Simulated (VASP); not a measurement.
# LaOsN3 (Pm-3m) in VASP: single point with LDA

Aim: the single point of LaOsN3 with LDA.

Everything below comes from runs of VASP 6.6.1. Logs are shortened: lines on timing, memory, paths and dates and some standing lists are left out, and cuts for length are marked.

## 1. The structure

Symmetry: Pm-3m, No. 221, cubic system. Conventional cell: a = 3.951 Å, b = 3.951 Å, c = 3.951 Å, α = 90.00°, β = 90.00°, γ = 90.00°. La (site symmetry m-3m) is surrounded by 12 N at 2.79 Å. Around Os (site symmetry m-3m) lie 6 N at 1.98 Å. N (site symmetry 4/mmm) has 2 Os at 1.98 Å as nearest neighbours.

The cell comes from a database or a generator and needn't be the stable form of this composition.

## 2. Single point, LDA

Contents of INCAR:

```
PREC     = Accurate       # precision mode
ENCUT    = 520            # plane-wave cutoff, eV
EDIFF    = 1E-7           # SCF threshold, eV
ISMEAR   = 0              # smearing method
SIGMA    = 0.08           # smearing width, eV
LREAL    = F              # projectors in reciprocal space
LASPH    = T              # aspherical terms in the spheres
NELM     = 100            # most SCF steps
ALGO     = Normal         # electronic algorithm
ISIF     = 2              # what is computed and relaxed
LWAVE    = F              # write WAVECAR
LCHARG   = T              # write CHGCAR
GGA      = CA             # functional
LELF     = T              # ELF
LVHAR    = T            
NBANDS   = 25             # bands
```

Contents of KPOINTS:

```
regular mesh
0
Gamma
  8 8 8
```

Contents of POSCAR:

```
LaOsN3
1.0
   -3.9505550000      0.0000000000      0.0000000000
    0.0000000000      0.0000000000     -3.9505550000
    0.0000000000     -3.9505550000      0.0000000000
La Os N
1 1 3
Direct
    0.5000000000      0.5000000000      0.5000000000
    0.0000000000      0.0000000000      0.0000000000
    0.5000000000      0.0000000000      0.0000000000
    0.0000000000      0.5000000000      0.0000000000
    0.0000000000      0.0000000000      0.5000000000
```

Potentials or basis: VASP PAW LDA potentials, release 64 (La, Os, N).

Launch:

```
> cat potpaw_LDA.64/La/POTCAR potpaw_LDA.64/Os/POTCAR potpaw_LDA.64/N/POTCAR > POTCAR
> mpirun -np 1 vasp_std > vasp.out
```

OUTCAR:

```text
PREC = Accurate
   ENCUT = 520
   EDIFF = 1E-7
   ISMEAR = 0
   LREAL = F
   LASPH = T
   NELM = 100
   ISIF = 2
   GGA = CA

 ion  position               nearest neighbor table
   1  0.500  0.500  0.500-   2 3.42   2 3.42   2 3.42   2 3.42   2 3.42   2 3.42   2 3.42   2 3.42

   2  0.000  0.000  0.000-   3 1.98   4 1.98   5 1.98   5 1.98   4 1.98   3 1.98   1 3.42   1 3.42
                             1 3.42   1 3.42   1 3.42   1 3.42   1 3.42   1 3.42
   3  0.500  0.000  0.000-   2 1.98   2 1.98
   4  0.000  0.500  0.000-   2 1.98   2 1.98
   5  0.000  0.000  0.500-   2 1.98   2 1.98

  LATTYP: Found a simple cubic cell.
 ALAT       =     3.9505550000

  Lattice vectors:

 A1 = (  -3.9505550000,   0.0000000000,   0.0000000000)
 A2 = (   0.0000000000,   0.0000000000,  -3.9505550000)
 A3 = (   0.0000000000,  -3.9505550000,   0.0000000000)

Analysis of symmetry for initial positions (statically):
=====================================================================
 Subroutine PRICEL returns:
 Original cell was already a primitive cell.

 Routine SETGRP: Setting up the symmetry group for a
 simple cubic supercell.

 Subroutine GETGRP returns: Found 48 space group operations
 (whereof 48 operations were pure point group operations)
 out of a pool of 48 trial point group operations.

The static configuration has the point symmetry O_h .

Analysis of symmetry for dynamics (positions and initial velocities):
=====================================================================
 Subroutine PRICEL returns:
 Original cell was already a primitive cell.

 Routine SETGRP: Setting up the symmetry group for a
 simple cubic supercell.

 Subroutine GETGRP returns: Found 48 space group operations
 (whereof 48 operations were pure point group operations)
 out of a pool of 48 trial point group operations.

The dynamic configuration has the point symmetry O_h .

 Subroutine INISYM returns: Found 48 space group operations
 (whereof 48 operations are pure point group operations),
 and found     1 'primitive' translations

----------------------------------------------------------------------------------------

                                     Primitive cell

  volume of cell :      61.6559

  direct lattice vectors                    reciprocal lattice vectors
    -3.950555000  0.000000000  0.000000000    -0.253128991  0.000000000  0.000000000
     0.000000000  0.000000000 -3.950555000     0.000000000  0.000000000 -0.253128991
     0.000000000 -3.950555000  0.000000000     0.000000000 -0.253128991  0.000000000

  length of vectors
     3.950555000  3.950555000  3.950555000     0.253128991  0.253128991  0.253128991

  position of ions in fractional coordinates (direct lattice)
     0.500000000  0.500000000  0.500000000
     0.000000000  0.000000000  0.000000000
     0.500000000  0.000000000  0.000000000
     0.000000000  0.500000000  0.000000000
     0.000000000  0.000000000  0.500000000

  ion indices of the primitive-cell ions
   primitive index   ion index
                 1           1
                 2           2
                 3           3
                 4           4
                 5           5

----------------------------------------------------------------------------------------

 KPOINTS: regular mesh

Automatic generation of k-mesh.
 Grid dimensions read from file:
 generate k-points for:    8    8    8

 Generating k-lattice:

  Cartesian coordinates                     Fractional coordinates (reciprocal lattice)
    -0.031641124  0.000000000  0.000000000     0.125000000  0.000000000  0.000000000
     0.000000000  0.000000000 -0.031641124     0.000000000  0.125000000  0.000000000
     0.000000000 -0.031641124  0.000000000     0.000000000  0.000000000  0.125000000

  Length of vectors
     0.031641124  0.031641124  0.031641124

  Shift w.r.t. Gamma in fractional coordinates (k-lattice)
     0.000000000  0.000000000  0.000000000

 Subroutine IBZKPT returns following result:
 ===========================================

 Found     35 irreducible k-points:

 Following reciprocal coordinates:
            Coordinates               Weight
  0.000000  0.000000  0.000000      1.000000
  0.125000  0.000000  0.000000      6.000000
  0.250000  0.000000  0.000000      6.000000
  0.375000  0.000000  0.000000      6.000000
  0.500000  0.000000  0.000000      3.000000
  0.125000  0.125000  0.000000     12.000000
[... 16 lines left out ...]
  0.375000  0.375000  0.125000     24.000000
  0.500000  0.375000  0.125000     24.000000
 [... further k-points ...]
   k-points           NKPTS =     35   k-points in BZ     NKDIM =     35   number of bands    NBANDS=     25
   number of dos      NEDOS =    301   number of ions     NIONS =      5
   total plane-waves  NPLWV =  27000
   dimension x,y,z NGX =    30 NGY =   30 NGZ =   30
   dimension x,y,z NGXF=    60 NGYF=   60 NGZF=   60
   ions per type =               1   1   3
   NGX,Y,Z   is equivalent  to a cutoff of  12.62, 12.62, 12.62 a.u.
   NGXF,Y,Z  is equivalent  to a cutoff of  25.25, 25.25, 25.25 a.u.
 SYSTEM =  unknown system
   PREC   = accura    normal or accurate (medium, high low for compatibility)
   ISTART =      0    job   : 0-new  1-cont  2-samecut
   ICHARG =      2    charge: 1-file 2-atom 10-const
   ISPIN  =      1    spin polarized calculation?
   LNONCOLLINEAR =      F non collinear calculations
   LSORBIT =      F    spin-orbit coupling
   LASPH  =      T    aspherical Exc in radial PAW
   ENCUT  =  520.0 eV  38.22 Ry    6.18 a.u.   7.35  7.35  7.35*2*pi/ulx,y,z
   NELM   =    100;   NELMIN=  2; NELMDL= -5     # of ELM steps
   EDIFF  = 0.1E-06   stopping-criterion for ELM
   LREAL  =      F    real-space projection
   EDIFFG = 0.1E-05   stopping-criterion for IOM
   NSW    =      0    number of steps for IOM
   IBRION =     -1    ionic relax: 0-MD 1-quasi-New 2-CG
   NFREE  =      0    steps in history (QN), initial steepest desc. (CG)
   ISIF   =      2    stress and relaxation
   ISYM   =      2    0-nonsym 1-usesym 2-fastsym
   POTIM  = 0.5000    time-step for ionic-motion
   TEBEG  =    0.0;   TEEND  =   0.0 temperature during run
   PSTRESS=    0.0 pullay stress
   NELECT =      34.0000    total number of electrons
   NUPDOWN=      -1.0000    fix difference up-down
   EMIN   =  10.00;   EMAX   =-10.00  energy-range for DOS
   EFERMI =   0.00;   METHOD = LEGACY
   ISMEAR =     0;   SIGMA  =   0.08  broadening in eV -4-tet -1-fermi 0-gaus
   EFERMI_NEDOS =   21; number of points for ismear=-14 and -15
   IALGO  =     38    algorithm
   IMIX   =      4    mixing-type and parameters
     AMIX     =   0.40;   BMIX     =  1.00
     AMIX_MAG =   1.60;   BMIX_MAG =  1.00
  volume/ion in A,a.u.               =      12.33        83.21
  Fermi-wavevector in a.u.,A,eV,Ry     =   1.342486  2.536930 24.521345  1.802268
  Thomas-Fermi vector in A             =   2.470636
   LORBIT       =      0    0 simple, 1 ext, 2 COOP (PROOUT), +10 PAW based schemes
   GGA     = CA    functional components
   LHFCALC =     F    Hartree Fock is set to
   AEXX    =    0.0000 exact exchange contribution
   IVDW    =     0    specifies the selected vdW correction
   LEPSILON=     F    determine dielectric tensor
   LRPA    =     F    only Hartree local field effects (RPA)
 non-spin polarized calculation
 Gauss-broadening in eV      SIGMA  =   0.08
  energy-cutoff  :      520.00
  volume of cell :       61.66
 maximum number of plane-waves:      1682
 NGX is ok and might be reduce to    30
   NGX = 15   NGY = 15   NGZ = 15

 number of electron      34.0000004 magnetization

 Free energy of the ion-electron system (eV)
  ---------------------------------------------------
  ext. energy  EPLUGINS =         0.00000000
  ---------------------------------------------------
  free energy    TOTEN  =       -48.04590411 eV

  energy without entropy =      -48.04004331  energy(sigma->0) =      -48.04297371

 E-fermi :   8.8722     XC(G=0): -12.3823

 val. band max:        8.8671061650   @ k =   0.2500   0.2500   0.2500
 cond. band min:       8.8920943764   @ k =   0.2500   0.1250   0.0000
 fundamental gap:      0.0249882114
 Fermi energy:         8.8722498496

 k-point     1 :       0.0000    0.0000    0.0000
  band No.  band energies     occupation
      1     -22.9558      2.00000
      2      -7.1511      2.00000
      3      -6.6580      2.00000
      4      -6.6580      2.00000
      5      -6.6580      2.00000
      6      -5.5971      2.00000
[... 17 lines left out ...]
     24      11.7314      0.00000
     25      12.0141      0.00000

 k-point     2 :       0.1250    0.0000    0.0000
  band No.  band energies     occupation
      1     -22.9476      2.00000
      2      -7.5874      2.00000
      3      -6.6454      2.00000
      4      -6.6454      2.00000
      5      -6.3160      2.00000
      6      -5.5833      2.00000
[... 17 lines left out ...]
     24      11.9217      0.00000
     25      11.9864      0.00000

 k-point     3 :       0.2500    0.0000    0.0000
  band No.  band energies     occupation
      1     -22.9279      2.00000
      2      -8.1558      2.00000
      3      -6.6146      2.00000
      4      -6.6146      2.00000
      5      -5.7725      2.00000
      6      -5.5488      2.00000
[... 552 lines left out ...]
 k-point    23 :       0.3750    0.3750    0.1250
  band No.  band energies     occupation
      1     -22.8614      2.00000
      2      -7.8622      2.00000
      3      -7.5458      2.00000
      4      -6.6245      2.00000
      5      -5.6575      2.00000
      6      -4.1788      2.00000
[... 17 lines left out ...]
     24      11.8767      0.00000
     25      11.8901      0.00000

 k-point    24 :       0.5000    0.3750    0.1250
  band No.  band energies     occupation
      1     -22.8546      2.00000
      2      -7.8442      2.00000
      3      -7.5202      2.00000
      4      -6.5909      2.00000
      5      -5.8341      2.00000
      6      -4.0413      2.00000
[... 17 lines left out ...]
     24      11.8664      0.00000
     25      11.9279      0.00000

 [... further k-points ...]

------------------------ aborting loop because EDIFF is reached ----------------------------------------

  FORCE on cell =-STRESS in cart. coord.  units (eV):
  Direction    XX          YY          ZZ          XY          YZ          ZX
  --------------------------------------------------------------------------------------
  -------------------------------------------------------------------------------------
  Total       -4.6170902     -4.6170902     -4.6170902     -0.0000000      0.0000000      0.0000000
  in kB     -119.9788236   -119.9788236   -119.9788236     -0.0000000      0.0000000      0.0000000
  external PRESSURE =    -119.9788236 kB  Pullay stress =       0.0000000 kB

 VOLUME and BASIS-vectors are now :
 -----------------------------------------------------------------------------
  energy-cutoff  :      520.00
  volume of cell :       61.66
      direct lattice vectors                 reciprocal lattice vectors
    -3.950555000  0.000000000  0.000000000    -0.253128991  0.000000000  0.000000000
     0.000000000  0.000000000 -3.950555000     0.000000000  0.000000000 -0.253128991
     0.000000000 -3.950555000  0.000000000     0.000000000 -0.253128991  0.000000000

 POSITION                                       TOTAL-FORCE (eV/Angst)
 -----------------------------------------------------------------------------------
     -1.97528     -1.97528     -1.97528         0.000000      0.000000      0.000000
      0.00000      0.00000      0.00000         0.000000      0.000000      0.000000
     -1.97528      0.00000      0.00000         0.000000      0.000000      0.000000
      0.00000      0.00000     -1.97528         0.000000      0.000000      0.000000
      0.00000     -1.97528      0.00000         0.000000      0.000000      0.000000
 -----------------------------------------------------------------------------------
    total drift:                               -0.000000     -0.000000      0.000000

  FREE ENERGIE OF THE ION-ELECTRON SYSTEM (eV)
  ---------------------------------------------------
  free  energy   TOTEN  =       -48.0459041112 eV

  energy  without entropy=      -48.0400433121  energy(sigma->0) =      -48.04297371
```

It took 35 s on 1 thread of Intel Xeon 6975P-C (Granite Rapids), shared host; peak memory 0.2 GiB.

Results:

```
Free energy            : -48.0459 eV
Pressure               : -12.0 GPa
Band gap on the k mesh : none (metal or under the smearing width)
```

Levels at points of the mesh, in eV from the Fermi level:
| k point | band 13 | band 14 | band 15 | band 16 | band 17 | band 18 | band 19 | band 20 | band 21 | band 22 |
| --- | --- | --- | --- | --- | --- | --- | --- | --- | --- | --- |
| (0.00, 0.00, 0.00) | -3.39 | -2.10 | -2.10 | -2.10 | -0.59 | -0.59 | -0.59 | 0.76 | 0.76 | 2.62 |
| (0.50, 0.00, 0.00) | -3.59 | -3.26 | -3.09 | -1.34 | -1.34 | 1.16 | 1.16 | 1.38 | 2.55 | 2.99 |
| (0.50, 0.50, 0.00) | -2.91 | -2.05 | -2.05 | -0.38 | 0.77 | 0.99 | 0.99 | 2.65 | 2.65 | 2.90 |
| (0.50, 0.50, 0.50) | -6.02 | -0.35 | -0.35 | -0.35 | 1.83 | 1.83 | 1.83 | 3.00 | 3.00 | 3.00 |

The run has no spin-orbit coupling, so splittings on La, Os are missing.
